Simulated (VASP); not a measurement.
# EuAsO3 (Pm-3m) in VASP: a series of runs

The runs below take EuAsO3 through single point, with PBEsol+U.

Everything below comes from runs of VASP 6.6.1. Logs are shortened: lines on timing, memory, paths and dates and some standing lists are left out, and cuts for length are marked.

## (1) The cell of the first run

It takes space group Pm-3m (No. 221, cubic). The conventional cell has a = 3.998 Å, b = 3.998 Å, c = 3.998 Å, α = 90.00°, β = 90.00°, γ = 90.00°. Within 3.7 Å of Eu (site symmetry m-3m) lie 12 O at 2.83 Å and 8 As at 3.46 Å. Within 2.6 Å of As (site symmetry m-3m) lie 6 O at 2.00 Å. Within 2.6 Å of O (site symmetry 4/mmm) lie 2 As at 2.00 Å.

## (2) Single point, PBEsol+U, collinear spin, ferromagnetic start

File INCAR:

```
SYSTEM = EuAsO3
  PREC = Accurate
  ENCUT = 600
  EDIFF = 1E-6
  ISMEAR = 0
  SIGMA = 0.05
  LREAL = .False.
  LASPH = .True.
  NELM = 200
  ALGO = Normal
  ISIF = 2
  LWAVE = .False.
  LCHARG = .False.
  ISPIN = 2
  MAGMOM = 7 0 0 0 0
  LORBIT = 11
  LMAXMIX = 6
  LDAU = .True.
  LDAUTYPE = 2
  LDAUL = 3 -1 -1
  LDAUU = 2 0 0
  LDAUJ = 0 0 0
  LDAUPRINT = 1
  GGA = PS
  NBANDS = 32
  GGA_COMPAT = .False.
```

File KPOINTS:

```
regular mesh
0
Gamma
  6 6 6
  0 0 0
```

File POSCAR:

```
EuAsO3
1.0
    3.9984500000      0.0000000000      0.0000000000
    0.0000000000      3.9984500000      0.0000000000
    0.0000000000      0.0000000000      3.9984500000
Eu As O
1 1 3
Direct
    0.0000000000      0.0000000000      0.0000000000
    0.5000000000      0.5000000000      0.5000000000
    0.5000000000      0.5000000000      0.0000000000
    0.0000000000      0.5000000000      0.5000000000
    0.5000000000      0.0000000000      0.5000000000
```

Potentials or basis: VASP PAW PBE potentials, release 64 (Eu, As, O).

Started as:

```bash
cat potpaw_PBE.64/Eu/POTCAR potpaw_PBE.64/As/POTCAR potpaw_PBE.64/O/POTCAR > POTCAR
mpirun -np 1 vasp_std > vasp.out
```

OUTCAR:

```text
SYSTEM = EuAsO3
   PREC = Accurate
   ENCUT = 600
   EDIFF = 1E-6
   ISMEAR = 0
   LREAL = .False.
   LASPH = .True.
   NELM = 200
   ISIF = 2
   ISPIN = 2
   LORBIT = 11
   GGA = PS

 ion  position               nearest neighbor table
   1  0.000  0.000  0.000-
   2  0.500  0.500  0.500-   3 2.00   4 2.00   5 2.00   3 2.00   5 2.00   4 2.00
   3  0.500  0.500  0.000-   2 2.00   2 2.00
   4  0.000  0.500  0.500-   2 2.00   2 2.00
   5  0.500  0.000  0.500-   2 2.00   2 2.00

  LATTYP: Found a simple cubic cell.
 ALAT       =     3.9984500000

  Lattice vectors:

 A1 = (   3.9984500000,   0.0000000000,   0.0000000000)
 A2 = (   0.0000000000,   3.9984500000,   0.0000000000)
 A3 = (   0.0000000000,   0.0000000000,   3.9984500000)

Analysis of symmetry for initial positions (statically):
=====================================================================
 Subroutine PRICEL returns:
 Original cell was already a primitive cell.

 Routine SETGRP: Setting up the symmetry group for a
 simple cubic supercell.

 Subroutine GETGRP returns: Found 48 space group operations
 (whereof 48 operations were pure point group operations)
 out of a pool of 48 trial point group operations.

The static configuration has the point symmetry O_h .

Analysis of symmetry for dynamics (positions and initial velocities):
=====================================================================
 Subroutine PRICEL returns:
 Original cell was already a primitive cell.

 Routine SETGRP: Setting up the symmetry group for a
 simple cubic supercell.

 Subroutine GETGRP returns: Found 48 space group operations
 (whereof 48 operations were pure point group operations)
 out of a pool of 48 trial point group operations.

The dynamic configuration has the point symmetry O_h .

Analysis of structural, dynamic, and magnetic symmetry:
=====================================================================
 Subroutine PRICEL returns:
 Original cell was already a primitive cell.

 Routine SETGRP: Setting up the symmetry group for a
 simple cubic supercell.

[... 186 lines left out ...]
  o =  0.9791  v = -0.0010  0.0000 -0.0008 -0.0118 -0.6123 -0.0000  0.7905  0.0000  0.0000  0.0000  0.0000  0.0000  0.0000  0.0000      0.0000  0.0000  0.0000  0.0000  0.0000  0.0000  0.0000  0.0000  0.0000  0.0000  0.0000  0.0000  0.0000  0.0000
  o =  0.9791  v =  0.7906 -0.0000  0.6124 -0.0002 -0.0008 -0.0000  0.0010  0.0000  0.0000  0.0000  0.0000  0.0000  0.0000  0.0000      0.0000  0.0000  0.0000  0.0000  0.0000  0.0000  0.0000  0.0000  0.0000  0.0000  0.0000  0.0000  0.0000  0.0000

 number of electron      39.9999993 magnetization       6.7772220

 Free energy of the ion-electron system (eV)
  ---------------------------------------------------
  ext. energy  EPLUGINS =         0.00000000
  ---------------------------------------------------
  free energy    TOTEN  =       -41.80359668 eV

  energy without entropy =      -41.79484811  energy(sigma->0) =      -41.79922239

 E-fermi :   5.1099     XC(G=0): -11.4734

 val. band max:        5.1006416553   @ k =   0.1667   0.0000   0.0000
 cond. band min:       5.1164063819   @ k =   0.5000   0.5000   0.5000
 fundamental gap:      0.0157647266
 Fermi energy:         5.1098666106

 spin component 1

 k-point     1 :       0.0000    0.0000    0.0000
  band No.  band energies     occupation
      1     -35.6138      1.00000
      2     -15.6353      1.00000
      3     -14.3462      1.00000
      4     -14.3462      1.00000
      5     -14.3462      1.00000
      6     -12.8252      1.00000
[... 689 lines left out ...]
     31      11.1687      0.00000
     32      11.1688      0.00000
 Fermi energy:         5.1098666106

 spin component 2

 k-point     1 :       0.0000    0.0000    0.0000
  band No.  band energies     occupation
      1     -32.5796      1.00000
      2     -15.6323      1.00000
      3     -12.8518      1.00000
      4     -12.8518      1.00000
      5     -12.1576      1.00000
      6     -12.1576      1.00000
[... 689 lines left out ...]
     31      12.3402      0.00000
     32      12.3927      0.00000

------------------------ aborting loop because EDIFF is reached ----------------------------------------

  FORCE on cell =-STRESS in cart. coord.  units (eV):
  Direction    XX          YY          ZZ          XY          YZ          ZX
  --------------------------------------------------------------------------------------
  -------------------------------------------------------------------------------------
  Total       -2.3049028     -2.3049028     -2.3049028      0.0000000     -0.0000000      0.0000000
  in kB      -57.7681150    -57.7681150    -57.7681150      0.0000000     -0.0000000      0.0000000
  external PRESSURE =     -57.7681150 kB  Pullay stress =       0.0000000 kB

 VOLUME and BASIS-vectors are now :
 -----------------------------------------------------------------------------
  energy-cutoff  :      600.00
  volume of cell :       63.93
      direct lattice vectors                 reciprocal lattice vectors
     3.998450000  0.000000000  0.000000000     0.250096913  0.000000000  0.000000000
     0.000000000  3.998450000  0.000000000     0.000000000  0.250096913  0.000000000
     0.000000000  0.000000000  3.998450000     0.000000000  0.000000000  0.250096913

 POSITION                                       TOTAL-FORCE (eV/Angst)
 -----------------------------------------------------------------------------------
      0.00000      0.00000      0.00000         0.000000      0.000000      0.000000
      1.99923      1.99923      1.99923         0.000000      0.000000      0.000000
      1.99923      1.99923      0.00000         0.000000      0.000000      0.000000
      0.00000      1.99923      1.99923         0.000000      0.000000      0.000000
      1.99923      0.00000      1.99923         0.000000      0.000000      0.000000
 -----------------------------------------------------------------------------------
    total drift:                                0.000000     -0.000000     -0.000000

  FREE ENERGIE OF THE ION-ELECTRON SYSTEM (eV)
  ---------------------------------------------------
  free  energy   TOTEN  =       -41.8035966775 eV

  energy  without entropy=      -41.7948481064  energy(sigma->0) =      -41.79922239

 total charge

# of ion       s       p       d       f       tot
--------------------------------------------------
    1        2.012   5.731   0.226   6.666  14.634
    2        1.329   1.027   0.213   0.000   2.569
    3        1.570   3.396   0.000   0.000   4.967
    4        1.570   3.396   0.000   0.000   4.967
    5        1.570   3.396   0.000   0.000   4.967
--------------------------------------------------
tot          8.051  16.947   0.439   6.666  32.103

 magnetization (x)

# of ion       s       p       d       f       tot
--------------------------------------------------
    1       -0.015  -0.106   0.034   6.631   6.544
    2        0.004   0.004   0.001   0.000   0.008
    3        0.000  -0.018   0.000   0.000  -0.017
    4        0.000  -0.018   0.000   0.000  -0.017
    5        0.000  -0.018   0.000   0.000  -0.017
--------------------------------------------------
tot         -0.009  -0.156   0.035   6.631   6.501
```

stdout:

```text
POSCAR found type information on POSCAR EuAsO
 POSCAR found :  3 types and       5 ions
 scaLAPACK will be used
 -----------------------------------------------------------------------------
|                                                                             |
|                                                                             |
|     You enforced a specific xc type in the INCAR file but a different       |
|     I HOPE YOU KNOW WHAT YOU ARE DOING!                                     |
|                                                                             |
 -----------------------------------------------------------------------------

 LDA part: xc-table for (Slater+PW92), standard interpolation
 POSCAR, INCAR and KPOINTS ok, starting setup
 FFT: planning ... GRIDC
 FFT: planning ... GRID_SOFT
 FFT: planning ... GRID
 WAVECAR not read
 entering main loop
```

It took 54 s on 1 thread of Intel Xeon 6975P-C (Granite Rapids), shared host; peak memory 0.26 GiB.

Results:

| Quantity | Value |
| --- | --- |
| Free energy | -41.8036 eV |
| Pressure | -5.8 GPa |
| Net moment | 6.78 μB per cell |
| Site moments | Eu +6.54; As +0.01; O -0.02 μB |
| Valence electrons inside the program's atomic spheres | Eu 14.63; As 2.57; O 4.97 |

Eigenvalues of the final occupation matrices:
```tsv
site	spin	trace	eigenvalues
site 1 f	1	6.66	0.92 0.92 0.92 0.96 0.98 0.98 0.98
site 1 f	2	0.02	0.00 0.00 0.00 0.00 0.00 0.00 0.00
```

Caveat: the cell stands under tension; the PAW data sets were made with another functional, which shifts forces and pressure a little; spin-orbit coupling is left out, which moves the levels of the heavy elements; a cell with one magnetic atom can't hold antiferromagnetic order, which such compounds often take.

(Continued in part 2 of 2.)
